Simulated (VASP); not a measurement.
# HfOs (P4mm) in VASP: a series of runs

The runs below take HfOs through single point, with PBEsol.

All numbers are computed with VASP 6.6.1; they aren't measurements. Logs are shortened: lines on timing, memory, paths and dates and some standing lists are left out, and cuts for length are marked.

## 1. The cell of the first run

Symmetry: P4mm, No. 99, tetragonal system. Conventional cell: a = 3.239 Å, b = 3.239 Å, c = 3.239 Å, α = 90.00°, β = 90.00°, γ = 90.00°. Within 3.5 Å of Hf (site symmetry 4mm) lie 8 Os at 2.67 to 2.96 Å and 6 Hf at 3.24 Å. Os (site symmetry 4mm) has 8 Hf at 2.67 to 2.96 Å and 6 Os at 3.24 Å within 3.5 Å.

## 2. Single point, PBEsol (all Os atoms moved -0.250 Å, as atom 2 along Cartesian [0 1 0])

Input file INCAR:

```
SYSTEM = HfOs
PREC     = Accurate       ! precision mode
ENCUT    = 520            ! plane-wave cutoff, eV
EDIFF    = 1E-7           ! SCF threshold, eV
ISMEAR   = 0              ! smearing method
SIGMA    = 0.15           ! smearing width, eV
LREAL    = .FALSE.        ! projectors in reciprocal space
LASPH    = .TRUE.         ! aspherical terms in the spheres
NELM     = 80             ! most SCF steps
ALGO     = Fast           ! electronic algorithm
ISIF     = 2              ! what is computed and relaxed
LWAVE    = .FALSE.        ! write WAVECAR
LCHARG   = .TRUE.         ! write CHGCAR
GGA      = PS             ! functional
LELF     = .TRUE.         ! ELF
LVHAR    = .TRUE.       
NBANDS   = 16             ! bands
```

Input file KPOINTS:

```
Automatic mesh
0
G
  14 14 14
  0 0 0
```

Input file POSCAR:

```
HfOs
1.0
    3.2390000000      0.0000000000      0.0000000000
    0.0000000000      3.2390000000      0.0000000000
    0.0000000000      0.0000000000      3.2390000000
Hf Os
1 1
Direct
    0.0000000000      0.0000000000      0.0000000000
    0.5000000000      0.4228156839      0.5000000000
```

Potentials or basis: VASP PAW PBE potentials, release 64 (Hf_pv, Os).

Launch:

```sh
> cat potpaw_PBE.64/Hf_pv/POTCAR potpaw_PBE.64/Os/POTCAR > POTCAR
> mpirun -np 1 vasp_std > vasp.out
```

OUTCAR:

```text
SYSTEM = HfOs
   PREC = Accurate
   ENCUT = 520
   EDIFF = 1E-7
   ISMEAR = 0
   LREAL = .FALSE.
   LASPH = .TRUE.
   NELM = 80
   ISIF = 2
   GGA = PS

 ion  position               nearest neighbor table
   1  0.000  0.000  0.000-   2 2.67   2 2.67   2 2.67   2 2.67   2 2.96   2 2.96   2 2.96   2 2.96

   2  0.500  0.423  0.500-   1 2.67   1 2.67   1 2.67   1 2.67   1 2.96   1 2.96   1 2.96   1 2.96

  LATTYP: Found a simple cubic cell.
 ALAT       =     3.2390000000

  Lattice vectors:

 A1 = (   3.2390000000,   0.0000000000,   0.0000000000)
 A2 = (   0.0000000000,   3.2390000000,   0.0000000000)
 A3 = (   0.0000000000,   0.0000000000,   3.2390000000)

Analysis of symmetry for initial positions (statically):
=====================================================================
 Subroutine PRICEL returns:
 Original cell was already a primitive cell.

 Routine SETGRP: Setting up the symmetry group for a
 simple cubic supercell.

 Subroutine GETGRP returns: Found  8 space group operations
 (whereof  8 operations were pure point group operations)
 out of a pool of 48 trial point group operations.

The static configuration has the point symmetry C_4v.

Analysis of symmetry for dynamics (positions and initial velocities):
=====================================================================
 Subroutine PRICEL returns:
 Original cell was already a primitive cell.

 Routine SETGRP: Setting up the symmetry group for a
 simple cubic supercell.

 Subroutine GETGRP returns: Found  8 space group operations
 (whereof  8 operations were pure point group operations)
 out of a pool of 48 trial point group operations.

The dynamic configuration has the point symmetry C_4v.

 Subroutine INISYM returns: Found  8 space group operations
 (whereof  8 operations are pure point group operations),
 and found     1 'primitive' translations

----------------------------------------------------------------------------------------

                                     Primitive cell

  volume of cell :      33.9807

  direct lattice vectors                    reciprocal lattice vectors
     3.239000000  0.000000000  0.000000000     0.308737265  0.000000000  0.000000000
     0.000000000  3.239000000  0.000000000     0.000000000  0.308737265  0.000000000
     0.000000000  0.000000000  3.239000000     0.000000000  0.000000000  0.308737265

  length of vectors
     3.239000000  3.239000000  3.239000000     0.308737265  0.308737265  0.308737265

  position of ions in fractional coordinates (direct lattice)
     0.000000000  0.000000000  0.000000000
     0.500000000  0.422815684  0.500000000

  ion indices of the primitive-cell ions
[... 79 lines left out ...]
   IBRION =     -1    ionic relax: 0-MD 1-quasi-New 2-CG
   NFREE  =      0    steps in history (QN), initial steepest desc. (CG)
   ISIF   =      2    stress and relaxation
   ISYM   =      2    0-nonsym 1-usesym 2-fastsym
   POTIM  = 0.5000    time-step for ionic-motion
   TEBEG  =    0.0;   TEEND  =   0.0 temperature during run
   PSTRESS=    0.0 pullay stress
   NELECT =      18.0000    total number of electrons
   NUPDOWN=      -1.0000    fix difference up-down
   EMIN   =  10.00;   EMAX   =-10.00  energy-range for DOS
   EFERMI =   0.00;   METHOD = LEGACY
   ISMEAR =     0;   SIGMA  =   0.15  broadening in eV -4-tet -1-fermi 0-gaus
   EFERMI_NEDOS =   21; number of points for ismear=-14 and -15
   IALGO  =     68    algorithm
   IMIX   =      4    mixing-type and parameters
     AMIX     =   0.40;   BMIX     =  1.00
     AMIX_MAG =   1.60;   BMIX_MAG =  1.00
  volume/ion in A,a.u.               =      16.99       114.66
  Fermi-wavevector in a.u.,A,eV,Ry     =   1.324610  2.503150 23.872671  1.754592
  Thomas-Fermi vector in A             =   2.454132
   LORBIT       =      0    0 simple, 1 ext, 2 COOP (PROOUT), +10 PAW based schemes
   GGA     = PS    functional components
   LHFCALC =     F    Hartree Fock is set to
   AEXX    =    0.0000 exact exchange contribution
   IVDW    =     0    specifies the selected vdW correction
   LEPSILON=     F    determine dielectric tensor
   LRPA    =     F    only Hartree local field effects (RPA)
 non-spin polarized calculation
 RMM-DIIS sequential band-by-band and
 Gauss-broadening in eV      SIGMA  =   0.15
  energy-cutoff  :      520.00
  volume of cell :       33.98
 maximum number of plane-waves:       934
   NGX = 13   NGY = 13   NGZ = 13

 number of electron      18.0000003 magnetization

 Free energy of the ion-electron system (eV)
  ---------------------------------------------------
  ext. energy  EPLUGINS =         0.00000000
  ---------------------------------------------------
  free energy    TOTEN  =       -23.89896825 eV

  energy without entropy =      -23.89539373  energy(sigma->0) =      -23.89718099

 E-fermi :   7.1347     XC(G=0): -12.8512

 val. band max:        7.1341435014   @ k =   0.5000   0.1429   0.5000
 cond. band min:       7.1650627800   @ k =   0.5000   0.5000   0.0714
 fundamental gap:      0.0309192787
 Fermi energy:         7.1346878555

 k-point     1 :       0.0000    0.0000    0.0000
  band No.  band energies     occupation
      1     -23.3554      2.00000
      2     -23.3216      2.00000
      3     -23.3216      2.00000
      4      -2.0650      2.00000
      5       1.4554      2.00000
      6       1.7658      2.00000
[... 433 lines left out ...]
      3     -23.3134      2.00000
      4      -0.2420      2.00000
      5       2.3513      2.00000
      6       2.6895      2.00000
[... 8 lines left out ...]
     15      12.6601      0.00000
     16      19.0262      0.00000

 [... further k-points ...]

------------------------ aborting loop because EDIFF is reached ----------------------------------------

  FORCE on cell =-STRESS in cart. coord.  units (eV):
  Direction    XX          YY          ZZ          XY          YZ          ZX
  --------------------------------------------------------------------------------------
  -------------------------------------------------------------------------------------
  Total        0.3161599     -0.2421104      0.3161599      0.0000000      0.0000000      0.0000000
  in kB       14.9068034    -11.4154005     14.9068034      0.0000000      0.0000000      0.0000000
  external PRESSURE =       6.1327354 kB  Pullay stress =       0.0000000 kB

 VOLUME and BASIS-vectors are now :
 -----------------------------------------------------------------------------
  energy-cutoff  :      520.00
  volume of cell :       33.98
      direct lattice vectors                 reciprocal lattice vectors
     3.239000000  0.000000000  0.000000000     0.308737265  0.000000000  0.000000000
     0.000000000  3.239000000  0.000000000     0.000000000  0.308737265  0.000000000
     0.000000000  0.000000000  3.239000000     0.000000000  0.000000000  0.308737265

 POSITION                                       TOTAL-FORCE (eV/Angst)
 -----------------------------------------------------------------------------------
      0.00000      0.00000      0.00000         0.000000     -1.923201      0.000000
      1.61950      1.36950      1.61950        -0.000000      1.923201     -0.000000
 -----------------------------------------------------------------------------------
    total drift:                                0.000000      0.000341      0.000000

  FREE ENERGIE OF THE ION-ELECTRON SYSTEM (eV)
  ---------------------------------------------------
  free  energy   TOTEN  =       -23.8989682518 eV

  energy  without entropy=      -23.8953937348  energy(sigma->0) =      -23.89718099
```

OSZICAR:

```text
N       E                     dE             d eps       ncg     rms          rms(c)
DAV:   1     0.690837334715E+02    0.69084E+02   -0.92768E+03  9224   0.108E+03
DAV:   2    -0.218438928771E+02   -0.90928E+02   -0.82528E+02 11168   0.286E+02
DAV:   3    -0.248487871453E+02   -0.30049E+01   -0.29667E+01 11760   0.390E+01
DAV:   4    -0.248745106914E+02   -0.25724E-01   -0.25718E-01 11088   0.437E+00
DAV:   5    -0.248748739134E+02   -0.36322E-03   -0.36321E-03 11984   0.425E-01    0.708E+01
RMM:   6    -0.241558621125E+02    0.71901E+00   -0.69454E-01  9274   0.554E+00    0.381E+01
RMM:   7    -0.239959612337E+02    0.15990E+00   -0.95010E-01 11980   0.623E+00    0.112E+01
RMM:   8    -0.239052464320E+02    0.90715E-01   -0.24402E-01  9675   0.394E+00    0.208E+00
RMM:   9    -0.238990048293E+02    0.62416E-02   -0.29533E-02 10091   0.183E+00    0.862E-01
RMM:  10    -0.238991340935E+02   -0.12926E-03   -0.85246E-03 11161   0.509E-01    0.219E-01
RMM:  11    -0.238989462811E+02    0.18781E-03   -0.12672E-03 10915   0.322E-01    0.378E-01
RMM:  12    -0.238989768463E+02   -0.30565E-04   -0.45561E-04 11615   0.125E-01    0.204E-01
RMM:  13    -0.238989772837E+02   -0.43744E-06   -0.56142E-05 11705   0.533E-02    0.144E-01
RMM:  14    -0.238989892775E+02   -0.11994E-04   -0.16108E-05 12258   0.247E-02    0.224E-01
RMM:  15    -0.238989676276E+02    0.21650E-04   -0.31752E-05 10323   0.428E-02    0.382E-02
RMM:  16    -0.238989683506E+02   -0.72300E-06   -0.33124E-06 11041   0.163E-02    0.553E-02
RMM:  17    -0.238989682518E+02    0.98787E-07   -0.60186E-07 10455   0.479E-03
   1 F= -.23898968E+02 E0= -.23897181E+02  d E =-.357452E-02
```

It took 94 s on 1 thread of Intel Xeon Platinum 8259CL at 2.50GHz (Skylake/Cascade Lake), shared host; peak memory 0.28 GiB.

Results:

* Free energy: -23.8990 eV
* Pressure: 0.6 GPa
* Largest force: 1.923 eV/Å
* Band gap on the k mesh: zero (bands 9 and 10 overlap by 0.98 eV)

Forces on the atoms (eV/Å):
```
Hf   0.000 -1.923  0.000
Os   0.000  1.923  0.000
```

Caveat: the cell differs from its parent crystal (all Os atoms moved -0.250 Å, as atom 2 along Cartesian [0 1 0]); the PAW data sets were made with another functional, which shifts forces and pressure a little; spin-orbit coupling is left out, which moves the levels of the heavy elements.

[end of part 1 of 2]
